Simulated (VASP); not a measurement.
# Rb2Pd (I4/mmm) in VASP: further runs

Runs on Rb2Pd. Level: PBEsol. Tasks: single point.

Program: VASP 6.6.1. These are calculated values, not measurements. Logs are shortened: lines on timing, memory, paths and dates and some standing lists are left out, and cuts for length are marked.

## 1. The cell of the first run

The structure is tetragonal, space group I4/mmm (No. 139). The conventional cell has a = 5.919 Å, b = 5.919 Å, c = 7.174 Å, α = 90.00°, β = 90.00°, γ = 90.00°. Rb (site symmetry -4m2) has 4 Pd at 3.46 Å and 6 Rb at 3.59 to 4.19 Å within 4.5 Å. Pd (site symmetry 4/mmm) has 8 Rb at 3.46 Å within 4.5 Å.

## 2. Single point, PBEsol

INCAR

```
PREC = Accurate ; ENCUT = 520
EDIFF = 1E-6 ; ISMEAR = 0
SIGMA = 0.05 ; LREAL = False
LASPH = True ; NELM = 80
ALGO = Normal ; ISIF = 2
LWAVE = False ; LCHARG = True
GGA = PS ; LELF = True
LVHAR = True ; NBANDS = 21
```

KPOINTS

```
Automatic mesh
0
Gamma
  6 6 6
```

POSCAR

```
Rb2Pd
1.0
    0.0000000000      4.1850689217      3.5872019329
    4.1850689217      0.0000000000      3.5872019329
    4.1850689217      4.1850689217      0.0000000000
Rb Pd
2 1
Direct
    0.2500000000      0.2500000000      0.2500000000
    0.7500000000      0.7500000000      0.7500000000
    0.0000000000      0.0000000000      0.0000000000
```

Potentials or basis: VASP PAW PBE potentials, release 64 (Rb_sv, Pd).

Run with:

```sh
> cat potpaw_PBE.64/Rb_sv/POTCAR potpaw_PBE.64/Pd/POTCAR > POTCAR
> mpirun -np 1 vasp_std > vasp.out
```

OUTCAR:

```text
PREC = Accurate
   ENCUT = 520
   EDIFF = 1E-6
   ISMEAR = 0
   LREAL = False
   LASPH = True
   NELM = 80
   ISIF = 2
   GGA = PS

 ion  position               nearest neighbor table
   1  0.250  0.250  0.250-   3 3.46   3 3.46   3 3.46   3 3.46   2 3.59   2 3.59   2 4.19   2 4.19
                             2 4.19   2 4.19
   2  0.750  0.750  0.750-   3 3.46   3 3.46   3 3.46   3 3.46   1 3.59   1 3.59   1 4.19   1 4.19
                             1 4.19   1 4.19
   3  0.000  0.000  0.000-   2 3.46   1 3.46   2 3.46   1 3.46   2 3.46   2 3.46   1 3.46   1 3.46

  LATTYP: Found a body centered tetragonal cell.
 ALAT       =     5.9185812285
 C/A-ratio  =     1.2121830535

  Lattice vectors:

 A1 = (   0.0000000000,  -4.1850689217,  -3.5872019329)
 A2 = (   0.0000000000,   4.1850689217,  -3.5872019329)
 A3 = (   4.1850689217,   0.0000000000,   3.5872019329)

Analysis of symmetry for initial positions (statically):
=====================================================================
 Subroutine PRICEL returns:
 Original cell was already a primitive cell.

 Routine SETGRP: Setting up the symmetry group for a
 body centered tetragonal supercell.

 Subroutine GETGRP returns: Found 16 space group operations
 (whereof 16 operations were pure point group operations)
 out of a pool of 16 trial point group operations.

The static configuration has the point symmetry D_4h.

Analysis of symmetry for dynamics (positions and initial velocities):
=====================================================================
 Subroutine PRICEL returns:
 Original cell was already a primitive cell.

 Routine SETGRP: Setting up the symmetry group for a
 body centered tetragonal supercell.

 Subroutine GETGRP returns: Found 16 space group operations
 (whereof 16 operations were pure point group operations)
 out of a pool of 16 trial point group operations.

The dynamic configuration has the point symmetry D_4h.

 Subroutine INISYM returns: Found 16 space group operations
 (whereof 16 operations are pure point group operations),
 and found     1 'primitive' translations

----------------------------------------------------------------------------------------

                                     Primitive cell

  volume of cell :     125.6583

  direct lattice vectors                    reciprocal lattice vectors
     0.000000000  4.185068922  3.587201933    -0.119472345  0.119472345  0.139384403
     4.185068922  0.000000000  3.587201933     0.119472345 -0.119472345  0.139384403
     4.185068922  4.185068922  0.000000000     0.119472345  0.119472345 -0.139384403

  length of vectors
     5.512061283  5.512061283  5.918581229     0.219032633  0.219032633  0.219032633

  position of ions in fractional coordinates (direct lattice)
     0.250000000  0.250000000  0.250000000
     0.750000000  0.750000000  0.750000000
     0.000000000  0.000000000  0.000000000

  ion indices of the primitive-cell ions
   primitive index   ion index
                 1           1
                 2           2
                 3           3

----------------------------------------------------------------------------------------

 KPOINTS: Automatic mesh

Automatic generation of k-mesh.
 Grid dimensions read from file:
 generate k-points for:    6    6    6

 Generating k-lattice:

  Cartesian coordinates                     Fractional coordinates (reciprocal lattice)
    -0.019912058  0.019912058  0.023230734     0.166666667  0.000000000  0.000000000
     0.019912058 -0.019912058  0.023230734     0.000000000  0.166666667  0.000000000
     0.019912058  0.019912058 -0.023230734     0.000000000  0.000000000  0.166666667

  Length of vectors
     0.036505439  0.036505439  0.036505439

  Shift w.r.t. Gamma in fractional coordinates (k-lattice)
     0.000000000  0.000000000  0.000000000

 Subroutine IBZKPT returns following result:
 ===========================================

 Found     30 irreducible k-points:

 Following reciprocal coordinates:
            Coordinates               Weight
  0.000000  0.000000  0.000000      1.000000
  0.166667  0.000000  0.000000      8.000000
  0.333333  0.000000  0.000000      8.000000
  0.500000 -0.000000  0.000000      4.000000
  0.166667  0.166667  0.000000      2.000000
  0.333333  0.166667  0.000000      8.000000
[... 16 lines left out ...]
  0.333333  0.000000  0.333333      4.000000
  0.500000  0.000000  0.333333     16.000000
 [... further k-points ...]
   k-points           NKPTS =     30   k-points in BZ     NKDIM =     30   number of bands    NBANDS=     21
   number of dos      NEDOS =    301   number of ions     NIONS =      3
   total plane-waves  NPLWV =  84672
   dimension x,y,z NGX =    42 NGY =   42 NGZ =   48
   dimension x,y,z NGXF=    84 NGYF=   84 NGZF=   96
   ions per type =               2   1
   NGX,Y,Z   is equivalent  to a cutoff of  12.67, 12.67, 13.48 a.u.
   NGXF,Y,Z  is equivalent  to a cutoff of  25.33, 25.33, 26.97 a.u.
 SYSTEM =  unknown system
   PREC   = accura    normal or accurate (medium, high low for compatibility)
   ISTART =      0    job   : 0-new  1-cont  2-samecut
   ICHARG =      2    charge: 1-file 2-atom 10-const
   ISPIN  =      1    spin polarized calculation?
   LNONCOLLINEAR =      F non collinear calculations
   LSORBIT =      F    spin-orbit coupling
   LASPH  =      T    aspherical Exc in radial PAW
   ENCUT  =  520.0 eV  38.22 Ry    6.18 a.u.  10.25 10.25 11.00*2*pi/ulx,y,z
   NELM   =     80;   NELMIN=  2; NELMDL= -5     # of ELM steps
   EDIFF  = 0.1E-05   stopping-criterion for ELM
   LREAL  =      F    real-space projection
   EDIFFG = 0.1E-04   stopping-criterion for IOM
   NSW    =      0    number of steps for IOM
   IBRION =     -1    ionic relax: 0-MD 1-quasi-New 2-CG
   NFREE  =      0    steps in history (QN), initial steepest desc. (CG)
   ISIF   =      2    stress and relaxation
   ISYM   =      2    0-nonsym 1-usesym 2-fastsym
   POTIM  = 0.5000    time-step for ionic-motion
   TEBEG  =    0.0;   TEEND  =   0.0 temperature during run
   PSTRESS=    0.0 pullay stress
   NELECT =      28.0000    total number of electrons
   NUPDOWN=      -1.0000    fix difference up-down
   EMIN   =  10.00;   EMAX   =-10.00  energy-range for DOS
   EFERMI =   0.00;   METHOD = LEGACY
   ISMEAR =     0;   SIGMA  =   0.05  broadening in eV -4-tet -1-fermi 0-gaus
   EFERMI_NEDOS =   21; number of points for ismear=-14 and -15
   IALGO  =     38    algorithm
   IMIX   =      4    mixing-type and parameters
     AMIX     =   0.40;   BMIX     =  1.00
     AMIX_MAG =   1.60;   BMIX_MAG =  1.00
  volume/ion in A,a.u.               =      41.89       282.66
  Fermi-wavevector in a.u.,A,eV,Ry     =   0.992500  1.875553 13.402502  0.985056
  Thomas-Fermi vector in A             =   2.124316
   LORBIT       =      0    0 simple, 1 ext, 2 COOP (PROOUT), +10 PAW based schemes
   GGA     = PS    functional components
   LHFCALC =     F    Hartree Fock is set to
   AEXX    =    0.0000 exact exchange contribution
   IVDW    =     0    specifies the selected vdW correction
   LEPSILON=     F    determine dielectric tensor
   LRPA    =     F    only Hartree local field effects (RPA)
 non-spin polarized calculation
 Gauss-broadening in eV      SIGMA  =   0.05
  energy-cutoff  :      520.00
  volume of cell :      125.66
 maximum number of plane-waves:      3405
 NGX is ok and might be reduce to    42
   NGX = 21   NGY = 21   NGZ = 21

 number of electron      28.0000001 magnetization

 Free energy of the ion-electron system (eV)
  ---------------------------------------------------
  ext. energy  EPLUGINS =         0.00000000
  ---------------------------------------------------
  free energy    TOTEN  =        -7.26789030 eV

  energy without entropy =       -7.26789030  energy(sigma->0) =       -7.26789030

 E-fermi :   1.1492     XC(G=0):  -7.5777

 val. band max:        0.9195685560   @ k =   0.5000   0.5000   0.0000
 cond. band min:       1.6179703207   @ k =   0.5000   0.0000   0.5000
 fundamental gap:      0.6984017647
 Fermi energy:         1.1492282678

 k-point     1 :       0.0000    0.0000    0.0000
  band No.  band energies     occupation
      1     -26.4622      2.00000
      2     -26.3391      2.00000
      3     -11.0813      2.00000
      4     -10.5634      2.00000
      5     -10.5634      2.00000
      6     -10.4328      2.00000
[... 13 lines left out ...]
     20       5.8679      0.00000
     21       8.4835      0.00000

 k-point     2 :       0.1667    0.0000    0.0000
  band No.  band energies     occupation
      1     -26.4538      2.00000
      2     -26.3473      2.00000
      3     -11.0293      2.00000
      4     -10.5585      2.00000
      5     -10.5575      2.00000
      6     -10.4509      2.00000
[... 13 lines left out ...]
     20       6.6590      0.00000
     21       7.4088      0.00000

 k-point     3 :       0.3333    0.0000    0.0000
  band No.  band energies     occupation
      1     -26.4310      2.00000
      2     -26.3696      2.00000
      3     -10.8834      2.00000
      4     -10.5459      2.00000
      5     -10.5395      2.00000
      6     -10.4936      2.00000
[... 13 lines left out ...]
     20       6.2502      0.00000
     21       6.8079      0.00000

 k-point     4 :       0.5000   -0.0000    0.0000
  band No.  band energies     occupation
      1     -26.4003      2.00000
      2     -26.4000      2.00000
      3     -10.6772      2.00000
      4     -10.6689      2.00000
      5     -10.5299      2.00000
      6     -10.5132      2.00000
[... 13 lines left out ...]
     20       5.8734      0.00000
     21       6.5888      0.00000

 k-point     5 :       0.1667    0.1667    0.0000
  band No.  band energies     occupation
      1     -26.4394      2.00000
      2     -26.3618      2.00000
      3     -10.8634      2.00000
      4     -10.6017      2.00000
      5     -10.6017      2.00000
      6     -10.4559      2.00000
[... 13 lines left out ...]
     20       7.4160      0.00000
     21       7.6139      0.00000
[... 382 lines left out ...]
     20       5.9877      0.00000
     21       6.4400      0.00000

 k-point    22 :      -0.3333    0.5000    0.1667
  band No.  band energies     occupation
      1     -26.4328      2.00000
      2     -26.3659      2.00000
      3     -11.1694      2.00000
      4     -10.7302      2.00000
      5     -10.6398      2.00000
      6     -10.3886      2.00000
[... 13 lines left out ...]
     20       5.9125      0.00000
     21       6.0717      0.00000

 k-point    23 :       0.3333    0.0000    0.3333
  band No.  band energies     occupation
      1     -26.4492      2.00000
      2     -26.3506      2.00000
      3     -11.1112      2.00000
      4     -10.6977      2.00000
      5     -10.5878      2.00000
      6     -10.4145      2.00000
[... 13 lines left out ...]
     20       5.9897      0.00000
     21       6.5535      0.00000

 k-point    24 :       0.5000    0.0000    0.3333
  band No.  band energies     occupation
      1     -26.4390      2.00000
      2     -26.3606      2.00000
      3     -11.0644      2.00000
      4     -10.7430      2.00000
      5     -10.5880      2.00000
      6     -10.4235      2.00000
[... 13 lines left out ...]
     20       6.1013      0.00000
     21       6.3760      0.00000

 [... further k-points ...]
[... 5 lines left out ...]
  --------------------------------------------------------------------------------------
  -------------------------------------------------------------------------------------
  Total       -0.6429618     -0.6429618      1.3437116      0.0000000      0.0000000     -0.0000000
  in kB       -8.1979395     -8.1979395     17.1326915      0.0000000      0.0000000     -0.0000000
  external PRESSURE =       0.2456042 kB  Pullay stress =       0.0000000 kB

 VOLUME and BASIS-vectors are now :
 -----------------------------------------------------------------------------
  energy-cutoff  :      520.00
  volume of cell :      125.66
      direct lattice vectors                 reciprocal lattice vectors
     0.000000000  4.185068922  3.587201933    -0.119472345  0.119472345  0.139384403
     4.185068922  0.000000000  3.587201933     0.119472345 -0.119472345  0.139384403
     4.185068922  4.185068922  0.000000000     0.119472345  0.119472345 -0.139384403

 POSITION                                       TOTAL-FORCE (eV/Angst)
 -----------------------------------------------------------------------------------
      2.09253      2.09253      1.79360        -0.000000     -0.000000      0.000000
      6.27760      6.27760      5.38080        -0.000000     -0.000000     -0.000000
      0.00000      0.00000      0.00000         0.000000      0.000000      0.000000
 -----------------------------------------------------------------------------------
    total drift:                               -0.000000     -0.000000      0.000000

  FREE ENERGIE OF THE ION-ELECTRON SYSTEM (eV)
  ---------------------------------------------------
  free  energy   TOTEN  =        -7.2678902985 eV

  energy  without entropy=       -7.2678902985  energy(sigma->0) =       -7.26789030
```

Run time: 53 s. Hardware: 1 thread of Intel Xeon 6975P-C (Granite Rapids), shared host; peak memory 0.3 GiB.

What came out:

```yaml
Free_energy: -7.2679 eV
Pressure: 0.0 GPa
Band_gap_on_the_k_mesh: 0.70 eV (least direct gap 0.75 eV)
```

Levels at points of the mesh, in eV from the valence-band top:
```csv
k point,band 12,band 13,band 14,band 15,band 16,band 17
"(0.00, 0.00, 0.00)",-0.69,-0.64,-0.64,2.24,2.24,2.81
"(0.50, 0.00, 0.00)",-0.68,-0.65,-0.37,0.87,3.00,3.59
"(0.50, 0.50, 0.00)",-0.64,-0.64,0.00,1.27,2.79,3.33
"(0.50, 0.00, 0.50)",-0.70,-0.67,-0.05,0.70,2.45,3.88
```

Caveat: the cell differs from its parent crystal (strain +e along x and -e along y +0.0000, strain +e along z and -e/2 along x and y -0.1000); the PAW data sets were made with another functional, which shifts forces and pressure a little. A k mesh can miss the band edges.

## 3. Single point, PBEsol

INCAR

```
SYSTEM = Rb2Pd
ALGO = Normal
EDIFF = 1E-6
ENCUT = 520
GGA = PS
ISIF = 2
ISMEAR = 0
LASPH = .True.
LCHARG = .False.
LREAL = .False.
LWAVE = .False.
NBANDS = 21
NELM = 80
PREC = Accurate
SIGMA = 0.05
```

KPOINTS

```
k-points
0
Gamma
  6 6 6
  0 0 0
```

POSCAR

```
Rb2Pd
1.0
    0.0000000000      3.7864909291      4.3843579179
    3.7864909291      0.0000000000      4.3843579179
    3.7864909291      3.7864909291      0.0000000000
Rb Pd
2 1
Direct
    0.2500000000      0.2500000000      0.2500000000
    0.7500000000      0.7500000000      0.7500000000
    0.0000000000      0.0000000000      0.0000000000
```

Potentials or basis: VASP PAW PBE potentials, release 64 (Rb_sv, Pd).

Run with:

```sh
> cat potpaw_PBE.64/Rb_sv/POTCAR potpaw_PBE.64/Pd/POTCAR > POTCAR
> mpirun -np 1 vasp_std > vasp.out
```

OUTCAR:

```text
SYSTEM = Rb2Pd
   EDIFF = 1E-6
   ENCUT = 520
   GGA = PS
   ISIF = 2
   ISMEAR = 0
   LASPH = .True.
   LREAL = .False.
   NELM = 80
   PREC = Accurate

 ion  position               nearest neighbor table
   1  0.250  0.250  0.250-   3 3.46   3 3.46   3 3.46   3 3.46   2 3.79   2 3.79   2 3.79   2 3.79
                             2 4.38   2 4.38
   2  0.750  0.750  0.750-   3 3.46   3 3.46   3 3.46   3 3.46   1 3.79   1 3.79   1 3.79   1 3.79
                             1 4.38   1 4.38
   3  0.000  0.000  0.000-   2 3.46   2 3.46   1 3.46   1 3.46   2 3.46   1 3.46   2 3.46   1 3.46

[... 768 lines left out ...]
     21       5.9405      0.00000

 [... further k-points ...]
[... 5 lines left out ...]
  --------------------------------------------------------------------------------------
  -------------------------------------------------------------------------------------
  Total        0.7048476      0.7048476     -1.3915008      0.0000000      0.0000000     -0.0000000
  in kB        8.9824743      8.9824743    -17.7330807      0.0000000      0.0000000     -0.0000000
  external PRESSURE =       0.0772893 kB  Pullay stress =       0.0000000 kB

 VOLUME and BASIS-vectors are now :
 -----------------------------------------------------------------------------
  energy-cutoff  :      520.00
  volume of cell :      125.72
      direct lattice vectors                 reciprocal lattice vectors
     0.000000000  3.786490929  4.384357918    -0.132048382  0.132048382  0.114041784
     3.786490929  0.000000000  4.384357918     0.132048382 -0.132048382  0.114041784
     3.786490929  3.786490929  0.000000000     0.132048382  0.132048382 -0.114041784

 POSITION                                       TOTAL-FORCE (eV/Angst)
 -----------------------------------------------------------------------------------
      1.89325      1.89325      2.19218        -0.000000     -0.000000      0.000000
      5.67974      5.67974      6.57654         0.000000      0.000000     -0.000000
      0.00000      0.00000      0.00000        -0.000000      0.000000      0.000000
 -----------------------------------------------------------------------------------
    total drift:                               -0.000000     -0.000000      0.000000

  FREE ENERGIE OF THE ION-ELECTRON SYSTEM (eV)
  ---------------------------------------------------
  free  energy   TOTEN  =        -7.2703462287 eV

  energy  without entropy=       -7.2703462287  energy(sigma->0) =       -7.27034623
```

stdout:

```text
POSCAR found type information on POSCAR RbPd
 POSCAR found :  2 types and       3 ions
 scaLAPACK will be used
 -----------------------------------------------------------------------------
|                                                                             |
|                                                                             |
|     You enforced a specific xc type in the INCAR file but a different       |
|     I HOPE YOU KNOW WHAT YOU ARE DOING!                                     |
|                                                                             |
 -----------------------------------------------------------------------------

 LDA part: xc-table for (Slater+PW92), standard interpolation
 POSCAR, INCAR and KPOINTS ok, starting setup
 FFT: planning ... GRIDC
 FFT: planning ... GRID_SOFT
 FFT: planning ... GRID
 WAVECAR not read
 entering main loop
```

Wall time 46 s (1 thread of Intel Xeon 6975P-C (Granite Rapids), shared host); peak memory 0.32 GiB.

Results:

```
Free energy            : -7.2703 eV
Pressure               : 0.0 GPa
Band gap on the k mesh : 0.46 eV (least direct gap 0.66 eV)
```

Caveat: the cell differs from its parent crystal (strain +e along x and -e along y +0.0000, strain +e along z and -e/2 along x and y +0.1000); the PAW data sets were made with another functional, which shifts forces and pressure a little.

## 4. Single point, PBEsol

INCAR

```
  ALGO = Normal
  EDIFF = 1E-6
  ENCUT = 520
  GGA = PS
  ISIF = 2
  ISMEAR = 0
  LASPH = T
  LCHARG = F
  LREAL = F
  LWAVE = F
  NBANDS = 21
  NELM = 60
  PREC = Accurate
  SIGMA = 0.05
```

KPOINTS

```
k-points
0
Gamma
  6 6 6
```

POSCAR

```
Rb2Pd
1.0
    0.0000000000      3.8861354273      4.1850689217
    3.8861354273      0.0000000000      4.1850689217
    3.8861354273      3.8861354273      0.0000000000
Rb Pd
2 1
Direct
    0.2500000000      0.2500000000      0.2500000000
    0.7500000000      0.7500000000      0.7500000000
    0.0000000000      0.0000000000      0.0000000000
```

Run with:

```sh
> cat potpaw_PBE.64/Rb_sv/POTCAR potpaw_PBE.64/Pd/POTCAR > POTCAR
> mpirun -np 1 vasp_std > vasp.out
```

Run time: 44 s. Hardware: 1 thread of Intel Xeon 6975P-C (Granite Rapids), shared host; peak memory 0.28 GiB.

The run converged. Its results:

```yaml
Free_energy: -7.3448 eV
Pressure: 0.0 GPa
Band_gap_on_the_k_mesh: 0.68 eV (least direct gap 0.76 eV)
```

Stress tensor (GPa, compression positive):
```
 0.43  0.00  0.00
 0.00  0.43  0.00
 0.00  0.00 -0.84
```

Levels at points of the mesh, in eV from the valence-band top:
```csv
k point,band 12,band 13,band 14,band 15,band 16,band 17
"(0.00, 0.00, 0.00)",-0.67,-0.67,-0.65,2.21,2.50,2.50
"(0.50, 0.00, 0.00)",-0.71,-0.69,-0.40,0.86,3.12,3.47
"(0.50, 0.50, 0.00)",-0.75,-0.66,-0.08,0.68,2.41,3.92
"(0.50, 0.00, 0.50)",-0.70,-0.68,0.00,0.95,2.54,3.58
```

Caveat: the cell differs from its parent crystal (strain +e along x and -e along y +0.0000, strain +e along z and -e/2 along x and y +0.0500); the PAW data sets were made with another functional, which shifts forces and pressure a little. A k mesh can miss the band edges.

(Part 1 of 2 ends here.)
